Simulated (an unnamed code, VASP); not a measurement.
# P in two plane-wave programs

One calculation is typed for both programs; each brings its own data sets. How far apart do they land? The cell is taken from a series of runs on this material, whose earlier steps may have relaxed, scaled, displaced or heated it; both programs get it as it stands.

Main program and level: unnamed code; plane waves, with VASP 6.6.1 beside it; PBEsol.

## (1) The structure

The structure is orthorhombic, space group Cmce (No. 64). Conventional cell: a = 3.328 Å, b = 10.305 Å, c = 4.163 Å, α = 90.00°, β = 90.00°, γ = 90.00°. Nearest to P lie 3 P at 2.23 to 2.25 Å.

As a file:

```xyz
4
Lattice="1.6640 -5.1525 0.0000 1.6640 5.1525 0.0000 0.0000 0.0000 4.1632" Properties=species:S:1:pos:R:3 pbc="T T T"
P     1.6640    1.0852    1.7825
P     1.6640    4.0673    3.8642
P     1.6640   -1.0852    2.3807
P     1.6640   -4.0673    0.2991
```

## (2) VASP: single point, PBEsol

A single point takes one fixed geometry, so differences don't come from the geometry; what else differs is listed under the comparison.

Lines of VASP's logs that name or quote its potential files are left out.

Input file INCAR:

```
SYSTEM = P
PREC = Accurate
ENCUT = 400
EDIFF = 1E-06
NELM = 120
ISMEAR = 0
SIGMA = 0.02
LREAL = .FALSE.
ALGO = Normal
GGA = PS
NBANDS = 16
LORBIT = 11
LWAVE = .FALSE.
LCHARG = .FALSE.
ISIF = 2
LASPH = .TRUE.
GGA_COMPAT = .FALSE.
EFERMI = MIDGAP
```

Input file POSCAR:

```
P
1.0
    1.6640243295     -5.1525048517      0.0000000000
    1.6640243295      5.1525048517      0.0000000000
    0.0000000000      0.0000000000      4.1632400535
P
4
Direct
    0.3946903908      0.6053096092      0.4281604654
    0.1053096092      0.8946903908      0.9281604654
    0.6053096092      0.3946903908      0.5718395346
    0.8946903908      0.1053096092      0.0718395346
```

Input file KPOINTS:

```
Automatic mesh
0
Gamma
7 7 6
0 0 0
```

The projector-augmented-wave data sets are P (PBE family, release 64).

Command:

```bash
$ mpirun -np 1 vasp_std
```

Numbers of over 12 decimals in the logs are rounded to 6 here.

What it wrote:

```text
[banner, memory and clock lines left out]
running    1 mpi-ranks, on    1 nodes
 distrk:  each k-point on    1 cores,    1 groups
 distr:  one band on    1 cores,    1 groups

 POSCAR found type information on POSCAR P
 POSCAR found :  1 types and       4 ions
|                                                                             |
|               ----> ADVICE to this user running VASP <----                  |
|                                                                             |
|     You enforced a specific xc type in the INCAR file but a different       |
|     [... a line on the potential file left out ...]
|     I HOPE YOU KNOW WHAT YOU ARE DOING!                                     |
|                                                                             |

 LDA part: xc-table for (Slater+PW92), standard interpolation
 POSCAR, INCAR and KPOINTS ok, starting setup
 FFT: planning ... GRIDC
 FFT: planning ... GRID_SOFT
 FFT: planning ... GRID
 WAVECAR not read
 entering main loop
       N       E                     dE             d eps       ncg     rms          rms(c)
DAV:   1     0.477546621007E+02    0.47755E+02   -0.73149E+03  2048   0.866E+02
DAV:   2    -0.204371936503E+02   -0.68192E+02   -0.65927E+02  2768   0.148E+02
DAV:   3    -0.231921411697E+02   -0.27549E+01   -0.27434E+01  2752   0.320E+01
DAV:   4    -0.232185990824E+02   -0.26458E-01   -0.26448E-01  2600   0.375E+00
DAV:   5    -0.232190398925E+02   -0.44081E-03   -0.44079E-03  2768   0.443E-01    0.100E+01
DAV:   6    -0.230983501355E+02    0.12069E+00   -0.57922E-02  2424   0.140E+00    0.587E+00
DAV:   7    -0.230450430203E+02    0.53307E-01   -0.98199E-02  2648   0.182E+00    0.256E-01
DAV:   8    -0.230446601271E+02    0.38289E-03   -0.10374E-02  2336   0.652E-01    0.168E-01
DAV:   9    -0.230446764567E+02   -0.16330E-04   -0.44101E-04  2792   0.134E-01    0.746E-02
DAV:  10    -0.230446654243E+02    0.11032E-04   -0.74431E-05  2568   0.481E-02    0.292E-02
DAV:  11    -0.230446671851E+02   -0.17608E-05   -0.85601E-06  2656   0.205E-02    0.110E-02
DAV:  12    -0.230446673169E+02   -0.13180E-06   -0.35736E-07  1240   0.411E-03
   1 F= -.23044667E+02 E0= -.23044667E+02  d E =-.765465E-07
```

OUTCAR, selected parts (step 2):

```text
ion  position               nearest neighbor table
   1  0.395  0.605  0.428-   4 2.23   4 2.23   3 2.25
   2  0.105  0.895  0.928-   3 2.23   3 2.23   4 2.25
   3  0.605  0.395  0.572-   2 2.23   2 2.23   1 2.25
   4  0.895  0.105  0.072-   1 2.23   1 2.23   2 2.25

  LATTYP: Found a base centered orthorhombic cell.
 ALAT       =     3.3280486590
 B/A-ratio  =     3.0964119697
 C/A-ratio  =     1.2509552834

 Subroutine GETGRP returns: Found  8 space group operations
 (whereof  4 operations were pure point group operations)

The static configuration has the point symmetry C_2h.
 The point group associated with its full space group is D_2h.

 Found     64 irreducible k-points:

   k-points           NKPTS =     64   k-points in BZ     NKDIM =     64   number of bands    NBANDS=     16

   dimension x,y,z NGX =    36 NGY =   36 NGZ =   28
   dimension x,y,z NGXF=    72 NGYF=   72 NGZF=   56

   ENCUT  =  400.0 eV  29.40 Ry    5.42 a.u.   8.83  8.83  6.79*2*pi/ulx,y,z

   NELECT =      20.0000    total number of electrons

 k-points in reciprocal lattice and weights: Automatic mesh
   0.00000000  0.00000000  0.00000000       0.003
   0.14285714  0.00000000  0.00000000       0.014
   0.28571429  0.00000000  0.00000000       0.014
   0.42857143  0.00000000  0.00000000       0.014
   0.14285714  0.14285714  0.00000000       0.007
   0.28571429  0.14285714  0.00000000       0.014
   0.42857143  0.14285714  0.00000000       0.014
  -0.42857143  0.14285714  0.00000000       0.014
  -0.28571429  0.14285714  0.00000000       0.014
[...]
0.42857143  0.42857143  0.50000000       0.007
  -0.42857143  0.42857143  0.50000000       0.007

 average (electrostatic) potential at core
       1 -82.1681       2 -82.1681       3 -82.1681       4 -82.1681

 E-fermi :   7.0945

 k-point     1 :       0.0000    0.0000    0.0000
  band No.  band energies     occupation
    ...
      6       2.9582      2.00000
      7       3.1088      2.00000
      8       4.3276      2.00000
      9       4.5761      2.00000
     10       5.9078      2.00000
     11       8.2186      0.00000
     12       8.3521      0.00000
     13       9.0767      0.00000
     14      10.6380      0.00000
     15      12.6970      0.00000
    ...

 k-point     2 :       0.1429    0.0000    0.0000
  band No.  band energies     occupation
    ...
      6       2.2568      2.00000
      7       2.3083      2.00000
      8       4.3576      2.00000
      9       4.4356      2.00000
     10       6.1402      2.00000
     11       8.4728      0.00000
     12       9.5306      0.00000
     13       9.9148      0.00000
     14      10.5651      0.00000
     15      11.4148      0.00000
    ...

 k-point     3 :       0.2857    0.0000    0.0000
  band No.  band energies     occupation
    ...
      6       1.7008      2.00000
      7       2.9523      2.00000
      8       4.3925      2.00000
      9       4.6465      2.00000
     10       5.9214      2.00000
     11       7.7962      0.00000
     12       9.1833      0.00000
     13       9.2754      0.00000
     14       9.8225      0.00000
     15      10.4093      0.00000
    ...

  Total       -0.0982435      0.0140390     -0.0072562      0.0000000     -0.0000000      0.0000000
  in kB       -2.2048280      0.3150699     -0.1628461      0.0000000     -0.0000000      0.0000000
  external PRESSURE =      -0.6842014 kB  Pullay stress =       0.0000000 kB

  energy-cutoff  :      400.00
  volume of cell :       71.39
      direct lattice vectors                 reciprocal lattice vectors
     1.664024329 -5.152504852  0.000000000     0.300476376 -0.097040180  0.000000000
     1.664024329  5.152504852  0.000000000     0.300476376  0.097040180  0.000000000
     0.000000000  0.000000000  4.163240054     0.000000000  0.000000000  0.240197535

 POSITION                                       TOTAL-FORCE (eV/Angst)
 -----------------------------------------------------------------------------------
      1.66402      1.08522      1.78253         0.000000     -0.004306     -0.022028
      1.66402      4.06729      3.86415         0.000000      0.004306     -0.022028
      1.66402     -1.08522      2.38071         0.000000      0.004306      0.022028
      1.66402     -4.06729      0.29909         0.000000     -0.004306      0.022028
 -----------------------------------------------------------------------------------
    total drift:                                0.000000      0.000000     -0.000000

  FREE ENERGIE OF THE ION-ELECTRON SYSTEM (eV)
  ---------------------------------------------------
  free  energy   TOTEN  =       -23.0446673169 eV

  energy  without entropy=      -23.0446672404  energy(sigma->0) =      -23.04466728

 total charge
# of ion       s       p       d       tot
------------------------------------------
    1        1.082   1.361   0.000   2.443
    2        1.082   1.361   0.000   2.443
    3        1.082   1.361   0.000   2.443
    4        1.082   1.361   0.000   2.443
--------------------------------------------------
tot          4.328   5.445   0.000   9.773

[... 3 further parts left out ...]
```

The run ends at a pressure of -0.07 GPa, with forces up to 0.022 eV/Å.

## (3) the unnamed code: single point, PBEsol

The unnamed code runs on its PAW soft_1 files.

The same cell, functional, mesh and smearing now go to the unnamed code, which takes its cutoff from its data sets.

Input file input.yaml:

```yaml
crystal:
  lattice:
    - [1.6640243295, -5.1525048517, 0.0]
    - [1.6640243295, 5.1525048517, 0.0]
    - [0.0, 0.0, 4.1632400535]
  atoms:
    - { symbol: P, position: [0.3946903908, 0.6053096092, 0.4281604654] }
    - { symbol: P, position: [0.1053096092, 0.8946903908, 0.9281604654] }
    - { symbol: P, position: [0.6053096092, 0.3946903908, 0.5718395346] }
    - { symbol: P, position: [0.8946903908, 0.1053096092, 0.0718395346] }
kpoints:
  mp_grid: { grid: [7, 7, 6] }
  band_path:
    path:
      - [[0.0, 0.0, 0.0], [0.27607489, 0.27607489, 0.0], [0.0, 0.5, 0.0], [0.0, 0.5, 0.5], [0.27607489, 0.27607489, 0.5], [0.0, 0.0, 0.5], [0.0, 0.0, 0.0], [-0.5, 0.5, 0.0], [-0.27607489, 0.72392511, 0.0], [-0.27607489, 0.72392511, 0.5], [-0.5, 0.5, 0.5], [-0.5, 0.5, 0.0]]
      - [[0.0, 0.0, 0.5], [-0.5, 0.5, 0.5]]
    npoints: 5
scf:
  occupations: { method: gaussian, width: 0.02 }
  n_extra_bands: 8
hamiltonian:
  xc: pbesol
  pseudopotentials: { kind: paw, paw: { folder: soft_1 }, xc_functional: pbe }
output:
  optics:
    e_range: [0, 14]
    de: 0.025
    sigma: 0.1
    nscf_kmesh: { grid: [10, 10, 8] }
    kdotp_interpolation: "on"
    bands: { spectra_wanted_up_to: 14 }
  write_bands: true
```

Command:

```bash
$ dft run input.yaml --threads 4 --pin off --max-ram 8192MiB --backend cpu --events-out ev --progress --plain --runs-dir out
```

What it wrote:

```text
scf.n_extra_bands = 8 over 10 filled bands (N_el = 20.0): the run solves 18 bands
Engine: dft, x86_64-unknown-linux-gnu
Pseudopotentials: kind: paw
Pseudopotential: P, paw, valence charge 5, recommended cutoff 420 eV (normal), soft_1/P.paw
Functional definition: PBEsol
  exchange = pbesol_x
  correlation = pbesol_c
Crystal: 4 atoms, lattice volume = 71.390 Å³
Basis set: ecut = 420 eV, 1397 PW (Γ)
Bands: 18, of which v1, the nominal top of the filled ones, is band 10 counted from 1 (9 counted from 0)
Symmetry: 8 space group operations
Space group: Cmce (ITA 64), of the structure as read, at distance tolerance 4.1e-5 Å
k-points: 64 of 294
Non-local potential: P, projectors of the file, l = 0: 2, l = 1: 2, l = 2: 1
PAW form: soft (Blöchl's): semilocal exchange-correlation on the pseudo side does not see the compensation charge
PAW frozen core: P, regenerated for the run's functional, and the local potential with it (the file was generated under x = pbe(κ = 0.804, μ = 0.219515), c = pbe(β = 0.066725))
PAW one-centre angular grid: P, 110 points (default); XC on 64 Gauss nodes
Initial density: superposition of atomic densities (chi_scale 0.1, normalization cell)
Initial wavefunctions: pseudopotential atomic-orbital guess
Functional: x = pbesol(κ = 0.804, μ = 0.123457), c = pbesol(β = 0.046)
SCF iter   1: F=—  HF=-2960.327767 eV  |F-HF|=—  |Δ(HF+E_count)|=         —  Δρ=3.86e-2  dr2=6.54e-1  ethr=3.10e-3  ⟨swp⟩=7.8  Hψ=8464  notcnv=0
preconditioner: auto → none  [insulator: Δε(μ)=0.023 eV  Ē_g=10.693 eV  σ=0.020 eV  W_gap=0.58  n_scr=12 (ndim 8)  ℏωp=19.7 eV  f_vac=0.000  D(μ)=0.55/eV (n_scr^D=0)  ε∞_Penn≈4.4]
SCF iter   2: F=—  HF=-2960.176469 eV  |F-HF|=—  |Δ(HF+E_count)|=   1.51e-1  Δρ=1.80e-2  dr2=1.31e-1  ethr=3.10e-3  ⟨swp⟩=1.0  Hψ=1665  notcnv=0  defer=38
SCF iter   3: F=—  HF=-2960.140193 eV  |F-HF|=—  |Δ(HF+E_count)|=   3.63e-2  Δρ=7.02e-4  dr2=7.59e-4  ethr=6.53e-4  ⟨swp⟩=2.6  Hψ=1555  notcnv=0  defer=176
SCF iter   4: F=—  HF=-2960.140554 eV  |F-HF|=—  |Δ(HF+E_count)|=   3.61e-4  Δρ=5.21e-4  dr2=5.06e-4  ethr=3.79e-6  ⟨swp⟩=3.2  Hψ=2300  notcnv=0  defer=176
SCF iter   5: F=—  HF=-2960.140429 eV  |F-HF|=—  |Δ(HF+E_count)|=   1.25e-4  Δρ=2.10e-4  dr2=5.69e-5  ethr=2.53e-6  ⟨swp⟩=2.4  Hψ=1379  notcnv=0  defer=176
SCF iter   6: F=—  HF=-2960.140414 eV  |F-HF|=—  |Δ(HF+E_count)|=   1.41e-5  Δρ=5.01e-5  dr2=3.27e-6  ethr=2.85e-7  ⟨swp⟩=2.2  Hψ=1395  notcnv=0  defer=176
SCF iter   7: F=—  HF=-2960.140413 eV  |F-HF|=—  |Δ(HF+E_count)|=   1.24e-6  Δρ=6.56e-6  dr2=6.33e-8  ethr=1.64e-8  ⟨swp⟩=2.5  Hψ=1526  notcnv=0  defer=176
SCF iter   8: F=—  HF=-2960.140413 eV  |F-HF|=—  |Δ(HF+E_count)|=   1.28e-7  Δρ=1.54e-6  dr2=1.18e-9  ethr=3.17e-10  ⟨swp⟩=2.5  Hψ=1614  notcnv=0  defer=176
SCF iter   9: F=—  HF=-2960.140413 eV  |F-HF|=—  |Δ(HF+E_count)|=  1.82e-11  Δρ=1.62e-7  dr2=1.09e-11  ethr=5.91e-12  ⟨swp⟩=2.6  Hψ=1628  notcnv=0  defer=176
SCF iter  10: F=-2960.140413 eV  HF=-2960.140413 eV  |F-HF|=0.00e0  |Δ(HF+E_count)|=  1.82e-12  Δρ=1.38e-8  dr2=2.20e-13  ethr=1.00e-12  ⟨swp⟩=9.7  Hψ=5105  notcnv=0
SCF 1 converged in 10 iterations: F = -2960.140413 eV  dr2 = 2.20e-13
  greatest PAW one-centre occupation: 0.805 electrons in one spin orbital (limit 2), on the P atom at site 3 (counted from 0), in its partial waves of l = 0
NSCF: frozen V_eff on 62 k-points
NSCF: frozen V_eff on 155 k-points
output.optics: what the bands over the 33 summed would add to eps1, eps2 and the energy-loss function is held between a lower and an upper bound (8 Lanczos steps). eps1, eps2 and their loss function (loss_summed_bands) are given on every row as the summed bands alone make them. Along an axis, on a row where the two bounds hold the loss function to about 1 % of the greater of itself and 0.5 % of |1/eps|, its cell (loss_completed) is given, with the completed eps1 and eps2 that it is formed of (a cell that is left empty reads nan in the table and null in the record). The two bounds hold it so along every axis on all 560 rows up to 14.000 eV. [rest of the remark cut]
SCF converged after 10 iterations
Free energy (F): -2960.140413 eV
Harris-Foulkes:  -2960.140413 eV  (|F-HF|=0.00e0)
Internal energy: -2960.140413 eV  (E = F + TS)
E sigma→0 (E₀):  -2960.140413 eV
Fermi energy:    8.192222 eV
--- Per-component energies (eV) ---
  E_band       = 30.611411
  E_kinetic    = 273.845921
  E_local      = -219.588006  (includes V_loc(G=0)·N_el)
  E_nonlocal   = 130.522837
  E_hartree    = 60.239354
  E_xc         = -288.380809
  E_vxc        = -243.967131  (∫ρ·V_xc dr)
  E_paw        = -2172.659755  (= ΣΔE_a)
  E_vpaw       = -30.680920  (= ΣTr[D̂ρ^β])
  E_aug_tail   = -0.000001  (compensation charges beyond the density's cutoff)
  E_ewald      = -744.304339
  E_core_change = 0.184385  (= ΣΔE_core)
  E_smearing   = -0.000000  (= −TS)
  E_closure    = 0.000000  (closes the sum)
  Σ components = -2960.140413   (vs F -2960.140413, Δ=0.00e0)
--- Band table (eV; the first three rows and the last of 64) ---
  k-point 0: bands = [... 6 lower, 4.1890, 5.4169, 5.6553, 7.0067, 9.2982, 9.4183, 10.1395, 11.7136, ... 4 higher]
  k-point 1: bands = [... 6 lower, 4.3295, 5.6581, 6.0936, 6.7591, 9.4272, 9.9780, 10.4967, 11.1182, ... 4 higher]
  k-point 2: bands = [... 6 lower, 4.7138, 5.5603, 5.9010, 8.1185, 9.3541, 9.9146, 10.4256, 11.3667, ... 4 higher]
  k-point 63: bands = [... 6 lower, 5.6287, 5.6287, 7.0936, 7.0936, 9.6265, 9.6265, 11.0012, 11.0012, ... 4 higher]
```

It took 2.4 min on 4 threads of Intel Xeon at 2.50GHz (Skylake/Cascade Lake), shared host; peak memory 1.7 GiB.

In the SCF lines HF is the Harris–Foulkes energy and dr2 the Hartree energy of the density residual, in eV; the loop may stop once dr2 is under the threshold and the program's other checks hold. Hψ counts applications of the Hamiltonian.

## (4) Comparison

Known differences besides the potentials themselves: the cutoff is 420 eV in the unnamed code and 400 eV in VASP; the unnamed code makes its cores anew for this functional, VASP keeps those of its PBE data sets. Total energies have different zeros and are not compared.

The two programs side by side:

```
              quantity  unnamed  VASP  difference
gap on the k mesh (eV)   0.128  0.110      +0.017
```

A gap on the mesh is an upper bound, since the band edges may lie between its points.

## (5) Outcome

```
difference in gap on the k mesh (single point, PBEsol) : 0.017 eV
```

The difference in gap on the k mesh is 0.017 eV (single point, PBEsol), within the 0.08 eV picked in this series as the mark of a large difference. Such differences can come from data sets, numerical settings and the points named under the comparisons, not from the functional's error against experiment.

[Lines on the potential files, build, host, timing and source positions are cut from VASP's logs without a mark.]

[Logs are printed without paths, hosts, clocks, repeated set-up lines and the standing remarks that a program may print on its own settings, such as how far it seeks lower states.]

[Hosts, paths, dates, database ids (printed as entryN), source tags and the programs' standing remarks are cut or masked in the printed files.]

[VASP runs that did not converge can be left out without a line of their own.]
